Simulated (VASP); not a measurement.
# YSb (Fm-3m) in VASP: notebook

The runs below take YSb through single point, with PBEsol.

Program: VASP 6.6.1. These are calculated values, not measurements. Logs are shortened: lines on timing, memory, paths and dates and some standing lists are left out, and cuts for length are marked.

## 1. The cell of the first run

Symmetry: Fm-3m, No. 225, cubic system. The conventional cell has a = 6.341 Å, b = 6.341 Å, c = 6.341 Å, α = 90.00°, β = 90.00°, γ = 90.00°. Y (site symmetry m-3m) has 6 Sb at 3.17 Å within 4.2 Å. Within 4.2 Å of Sb (site symmetry m-3m) lie 6 Y at 3.17 Å.

## 2. Single point, PBEsol

Input file INCAR:

```
PREC = Accurate
ENCUT = 500
EDIFF = 1E-6
ISMEAR = -1
SIGMA = 0.1
LREAL = False
LASPH = True
NELM = 120
ALGO = Normal
ISIF = 2
LWAVE = False
LCHARG = False
GGA = PS
NBANDS = 15
GGA_COMPAT = False
```

Input file KPOINTS:

```
Automatic mesh
0
Gamma
  8 8 8
```

Input file POSCAR:

```
YSb
1.0
    0.0000000000      3.1705174035      3.1705174035
    3.1705174035      0.0000000000      3.1705174035
    3.1705174035      3.1705174035      0.0000000000
Y Sb
1 1
Direct
    0.5000000000      0.5000000000      0.5000000000
    0.0000000000      0.0000000000      0.0000000000
```

Potentials or basis: VASP PAW PBE potentials, release 64 (Y_sv, Sb).

On the command line:

```console
> cat potpaw_PBE.64/Y_sv/POTCAR potpaw_PBE.64/Sb/POTCAR > POTCAR
> mpirun -np 1 vasp_std > vasp.out
```

OUTCAR:

```text
PREC = Accurate
   ENCUT = 500
   EDIFF = 1E-6
   ISMEAR = -1
   LREAL = False
   LASPH = True
   NELM = 120
   ISIF = 2
   GGA = PS

 ion  position               nearest neighbor table
   1  0.500  0.500  0.500-   2 3.17   2 3.17   2 3.17   2 3.17   2 3.17   2 3.17
   2  0.000  0.000  0.000-   1 3.17   1 3.17   1 3.17   1 3.17   1 3.17   1 3.17

  LATTYP: Found a face centered cubic cell.
 ALAT       =     6.3410348070

  Lattice vectors:

 A1 = (   0.0000000000,   3.1705174035,   3.1705174035)
 A2 = (   3.1705174035,   0.0000000000,   3.1705174035)
 A3 = (   3.1705174035,   3.1705174035,   0.0000000000)

Analysis of symmetry for initial positions (statically):
=====================================================================
 Subroutine PRICEL returns:
 Original cell was already a primitive cell.

 Routine SETGRP: Setting up the symmetry group for a
 face centered cubic supercell.

 Subroutine GETGRP returns: Found 48 space group operations
 (whereof 48 operations were pure point group operations)
 out of a pool of 48 trial point group operations.

The static configuration has the point symmetry O_h .

Analysis of symmetry for dynamics (positions and initial velocities):
=====================================================================
 Subroutine PRICEL returns:
 Original cell was already a primitive cell.

 Routine SETGRP: Setting up the symmetry group for a
 face centered cubic supercell.

 Subroutine GETGRP returns: Found 48 space group operations
 (whereof 48 operations were pure point group operations)
 out of a pool of 48 trial point group operations.

The dynamic configuration has the point symmetry O_h .

 Subroutine INISYM returns: Found 48 space group operations
 (whereof 48 operations are pure point group operations),
 and found     1 'primitive' translations

----------------------------------------------------------------------------------------

                                     Primitive cell

  volume of cell :      63.7412

  direct lattice vectors                    reciprocal lattice vectors
     0.000000000  3.170517403  3.170517403    -0.157702967  0.157702967  0.157702967
     3.170517403  0.000000000  3.170517403     0.157702967 -0.157702967  0.157702967
     3.170517403  3.170517403  0.000000000     0.157702967  0.157702967 -0.157702967

  length of vectors
     4.483788712  4.483788712  4.483788712     0.273149551  0.273149551  0.273149551

  position of ions in fractional coordinates (direct lattice)
     0.500000000  0.500000000  0.500000000
     0.000000000  0.000000000  0.000000000

  ion indices of the primitive-cell ions
   primitive index   ion index
                 1           1
                 2           2

----------------------------------------------------------------------------------------

 KPOINTS: Automatic mesh

Automatic generation of k-mesh.
 Grid dimensions read from file:
 generate k-points for:    8    8    8

 Generating k-lattice:

  Cartesian coordinates                     Fractional coordinates (reciprocal lattice)
    -0.019712871  0.019712871  0.019712871     0.125000000  0.000000000  0.000000000
     0.019712871 -0.019712871  0.019712871     0.000000000  0.125000000  0.000000000
     0.019712871  0.019712871 -0.019712871     0.000000000  0.000000000  0.125000000

  Length of vectors
     0.034143694  0.034143694  0.034143694

  Shift w.r.t. Gamma in fractional coordinates (k-lattice)
     0.000000000  0.000000000  0.000000000

 Subroutine IBZKPT returns following result:
 ===========================================

 Found     29 irreducible k-points:

 Following reciprocal coordinates:
            Coordinates               Weight
  0.000000  0.000000  0.000000      1.000000
  0.125000  0.000000  0.000000      8.000000
  0.250000  0.000000  0.000000      8.000000
  0.375000  0.000000  0.000000      8.000000
  0.500000  0.000000  0.000000      4.000000
  0.125000  0.125000  0.000000      6.000000
[... 16 lines left out ...]
  0.500000  0.250000  0.125000     48.000000
 -0.375000  0.250000  0.125000     24.000000
 [... further k-points ...]
   k-points           NKPTS =     29   k-points in BZ     NKDIM =     29   number of bands    NBANDS=     15
   number of dos      NEDOS =    301   number of ions     NIONS =      2
   total plane-waves  NPLWV =  46656
   dimension x,y,z NGX =    36 NGY =   36 NGZ =   36
   dimension x,y,z NGXF=    72 NGYF=   72 NGZF=   72
   ions per type =               1   1
   NGX,Y,Z   is equivalent  to a cutoff of  13.35, 13.35, 13.35 a.u.
   NGXF,Y,Z  is equivalent  to a cutoff of  26.70, 26.70, 26.70 a.u.
 SYSTEM =  unknown system
   PREC   = accura    normal or accurate (medium, high low for compatibility)
   ISTART =      0    job   : 0-new  1-cont  2-samecut
   ICHARG =      2    charge: 1-file 2-atom 10-const
   ISPIN  =      1    spin polarized calculation?
   LNONCOLLINEAR =      F non collinear calculations
   LSORBIT =      F    spin-orbit coupling
   LASPH  =      T    aspherical Exc in radial PAW
   ENCUT  =  500.0 eV  36.75 Ry    6.06 a.u.   8.17  8.17  8.17*2*pi/ulx,y,z
   NELM   =    120;   NELMIN=  2; NELMDL= -5     # of ELM steps
   EDIFF  = 0.1E-05   stopping-criterion for ELM
   LREAL  =      F    real-space projection
   EDIFFG = 0.1E-04   stopping-criterion for IOM
   NSW    =      0    number of steps for IOM
   IBRION =     -1    ionic relax: 0-MD 1-quasi-New 2-CG
   NFREE  =      0    steps in history (QN), initial steepest desc. (CG)
   ISIF   =      2    stress and relaxation
   ISYM   =      2    0-nonsym 1-usesym 2-fastsym
   POTIM  = 0.5000    time-step for ionic-motion
   TEBEG  =    0.0;   TEEND  =   0.0 temperature during run
   PSTRESS=    0.0 pullay stress
   NELECT =      16.0000    total number of electrons
   NUPDOWN=      -1.0000    fix difference up-down
   EMIN   =  10.00;   EMAX   =-10.00  energy-range for DOS
   EFERMI =   0.00;   METHOD = LEGACY
   ISMEAR =    -1;   SIGMA  =   0.10  broadening in eV -4-tet -1-fermi 0-gaus
   EFERMI_NEDOS =   21; number of points for ismear=-14 and -15
   IALGO  =     38    algorithm
   IMIX   =      4    mixing-type and parameters
     AMIX     =   0.40;   BMIX     =  1.00
     AMIX_MAG =   1.60;   BMIX_MAG =  1.00
  volume/ion in A,a.u.               =      31.87       215.07
  Fermi-wavevector in a.u.,A,eV,Ry     =   1.032701  1.951522 14.510230  1.066472
  Thomas-Fermi vector in A             =   2.166912
   LORBIT       =      0    0 simple, 1 ext, 2 COOP (PROOUT), +10 PAW based schemes
   GGA     = PS    functional components
   LHFCALC =     F    Hartree Fock is set to
   AEXX    =    0.0000 exact exchange contribution
   IVDW    =     0    specifies the selected vdW correction
   LEPSILON=     F    determine dielectric tensor
   LRPA    =     F    only Hartree local field effects (RPA)
 non-spin polarized calculation
  energy-cutoff  :      500.00
  volume of cell :       63.74
 maximum number of plane-waves:      1639
 NGX is ok and might be reduce to    36
   NGX = 17   NGY = 17   NGZ = 17

 number of electron      16.0000001 magnetization

 Free energy of the ion-electron system (eV)
  ---------------------------------------------------
  ext. energy  EPLUGINS =         0.00000000
  ---------------------------------------------------
  free energy    TOTEN  =       -13.66009965 eV

  energy without entropy =      -13.64998871  energy(sigma->0) =      -13.65504418

 E-fermi :   4.4557     XC(G=0):  -9.4897

 val. band max:        4.3968840745   @ k =   0.1250   0.1250   0.0000
 cond. band min:       4.6936121092   @ k =   0.2500   0.2500   0.0000
 fundamental gap:      0.2967280347
 Fermi energy:         4.4556866253

 k-point     1 :       0.0000    0.0000    0.0000
  band No.  band energies     occupation
      1     -38.6242      2.00000
      2     -18.5792      2.00000
      3     -18.5792      2.00000
      4     -18.5792      2.00000
      5      -5.1454      2.00000
      6       5.0746      0.00410
      7       5.0746      0.00410
      8       5.0746      0.00410
      9       5.5162      0.00005
     10       5.5162      0.00005
     11       5.5162      0.00005
     12       6.0401      0.00000
     13       6.0401      0.00000
     14       7.7016      0.00000
     15      10.9137      0.00000

 k-point     2 :       0.1250    0.0000    0.0000
  band No.  band energies     occupation
      1     -38.6238      2.00000
      2     -18.5899      2.00000
      3     -18.5798      2.00000
      4     -18.5798      2.00000
      5      -5.0019      2.00000
      6       3.7753      1.99778
      7       4.2868      1.68806
      8       4.2868      1.68806
      9       5.7434      0.00001
     10       5.7434      0.00001
     11       5.8999      0.00000
     12       6.9898      0.00000
     13       6.9898      0.00000
     14       8.6940      0.00000
     15      11.2969      0.00000

 k-point     3 :       0.2500    0.0000    0.0000
  band No.  band energies     occupation
      1     -38.6226      2.00000
      2     -18.6154      2.00000
      3     -18.5812      2.00000
      4     -18.5812      2.00000
      5      -4.6127      2.00000
      6       2.1896      2.00000
      7       3.4715      1.99989
      8       3.4715      1.99989
      9       6.1279      0.00000
     10       6.1928      0.00000
     11       6.1928      0.00000
     12       8.4388      0.00000
     13       8.4388      0.00000
     14       9.7389      0.00000
     15      11.6914      0.00000
[... 343 lines left out ...]
 k-point    23 :       0.5000    0.2500    0.1250
  band No.  band energies     occupation
      1     -38.6208      2.00000
      2     -18.6330      2.00000
      3     -18.6010      2.00000
      4     -18.5876      2.00000
      5      -4.0542      2.00000
      6       1.2289      2.00000
      7       2.6429      2.00000
      8       2.9732      2.00000
      9       6.0698      0.00000
     10       7.1206      0.00000
     11       7.2461      0.00000
     12       7.9442      0.00000
     13       8.8061      0.00000
     14      10.3212      0.00000
     15      11.1588      0.00000

 k-point    24 :      -0.3750    0.2500    0.1250
  band No.  band energies     occupation
      1     -38.6204      2.00000
      2     -18.6393      2.00000
      3     -18.6019      2.00000
      4     -18.5898      2.00000
      5      -3.8998      2.00000
      6       1.0026      2.00000
      7       2.4368      2.00000
      8       2.8584      2.00000
      9       6.6171      0.00000
     10       6.6773      0.00000
     11       7.3633      0.00000
     12       8.4975      0.00000
     13       8.6560      0.00000
     14       9.7520      0.00000
     15      11.8682      0.00000

 [... further k-points ...]

------------------------ aborting loop because EDIFF is reached ----------------------------------------

  FORCE on cell =-STRESS in cart. coord.  units (eV):
  Direction    XX          YY          ZZ          XY          YZ          ZX
  --------------------------------------------------------------------------------------
  -------------------------------------------------------------------------------------
  Total       -2.2313596     -2.2313596     -2.2313596     -0.0000000      0.0000000      0.0000000
  in kB      -56.0866795    -56.0866795    -56.0866795     -0.0000000      0.0000000      0.0000000
  external PRESSURE =     -56.0866795 kB  Pullay stress =       0.0000000 kB

 VOLUME and BASIS-vectors are now :
 -----------------------------------------------------------------------------
  energy-cutoff  :      500.00
  volume of cell :       63.74
      direct lattice vectors                 reciprocal lattice vectors
     0.000000000  3.170517403  3.170517403    -0.157702967  0.157702967  0.157702967
     3.170517403  0.000000000  3.170517403     0.157702967 -0.157702967  0.157702967
     3.170517403  3.170517403  0.000000000     0.157702967  0.157702967 -0.157702967

 POSITION                                       TOTAL-FORCE (eV/Angst)
 -----------------------------------------------------------------------------------
      3.17052      3.17052      3.17052         0.000000      0.000000      0.000000
      0.00000      0.00000      0.00000        -0.000000     -0.000000     -0.000000
 -----------------------------------------------------------------------------------
    total drift:                                0.000000      0.000000      0.000000

  FREE ENERGIE OF THE ION-ELECTRON SYSTEM (eV)
  ---------------------------------------------------
  free  energy   TOTEN  =       -13.6600996487 eV

  energy  without entropy=      -13.6499887122  energy(sigma->0) =      -13.65504418
```

It took 65 s on 1 thread of Intel Xeon 8259CL, shared host; peak memory 0.23 GiB.

Results:

```
Free energy            : -13.6601 eV
Pressure               : -5.6 GPa
Band gap on the k mesh : zero (bands 8 and 9 overlap by 0.96 eV)
```

Caveat: the cell stands under tension; the PAW data sets were made with another functional, which shifts forces and pressure a little; spin-orbit coupling is left out, which moves the levels of the heavy elements.

## 3. Single point, PBEsol

This run uses another cell than the first one, of 32.61 Å³/atom.

Input file INCAR:

```
PREC     = Accurate       # precision mode
ENCUT    = 500            # plane-wave cutoff, eV
EDIFF    = 1E-6           # SCF threshold, eV
ISMEAR   = -1             # smearing method
SIGMA    = 0.1            # smearing width, eV
LREAL    = False          # projectors in reciprocal space
LASPH    = True           # aspherical terms in the spheres
NELM     = 120            # most SCF steps
ALGO     = Normal         # electronic algorithm
ISIF     = 2              # what is computed and relaxed
LWAVE    = False          # write WAVECAR
LCHARG   = True           # write CHGCAR
GGA      = PS             # functional
LELF     = True           # ELF
LVHAR    = True         
NBANDS   = 15             # bands
GGA_COMPAT= False
```

Input file KPOINTS:

```
regular mesh
0
Gamma
  8 8 8
```

Input file POSCAR:

```
YSb
1.0
    0.0000000000      3.1949069573      3.1949069573
    3.1949069573      0.0000000000      3.1949069573
    3.1949069573      3.1949069573      0.0000000000
Y Sb
1 1
Direct
    0.5000000000      0.5000000000      0.5000000000
    0.0000000000      0.0000000000      0.0000000000
```

Potentials or basis: VASP PAW PBE potentials, release 64 (Y_sv, Sb).

On the command line:

```console
> cat potpaw_PBE.64/Y_sv/POTCAR potpaw_PBE.64/Sb/POTCAR > POTCAR
> mpirun -np 1 vasp_std > vasp.out
```

Run time: 60 s. Hardware: 1 thread of Intel Xeon 8259CL, shared host; peak memory 0.23 GiB.

Results (log left out):

```yaml
Free_energy: -13.6041 eV
Pressure: -6.5 GPa
Band_gap_on_the_k_mesh: zero (bands 8 and 9 overlap by 0.89 eV)
```

Levels at points of the mesh, in eV from the Fermi level:
| k point | band 6 | band 7 | band 8 | band 9 | band 10 | band 11 |
| --- | --- | --- | --- | --- | --- | --- |
| (0.00, 0.00, 0.00) | 0.58 | 0.58 | 0.58 | 1.05 | 1.05 | 1.05 |
| (0.50, 0.00, 0.00) | -3.92 | -1.64 | -1.64 | 2.62 | 2.62 | 2.79 |
| (0.50, 0.50, 0.00) | -2.76 | -0.78 | -0.78 | -0.31 | 2.26 | 2.38 |

Caveat: the cell stands under tension; the PAW data sets were made with another functional, which shifts forces and pressure a little; spin-orbit coupling is left out, which moves the levels of the heavy elements.

The gap in the log of VASP goes by the Fermi energy; the results here count the filled bands.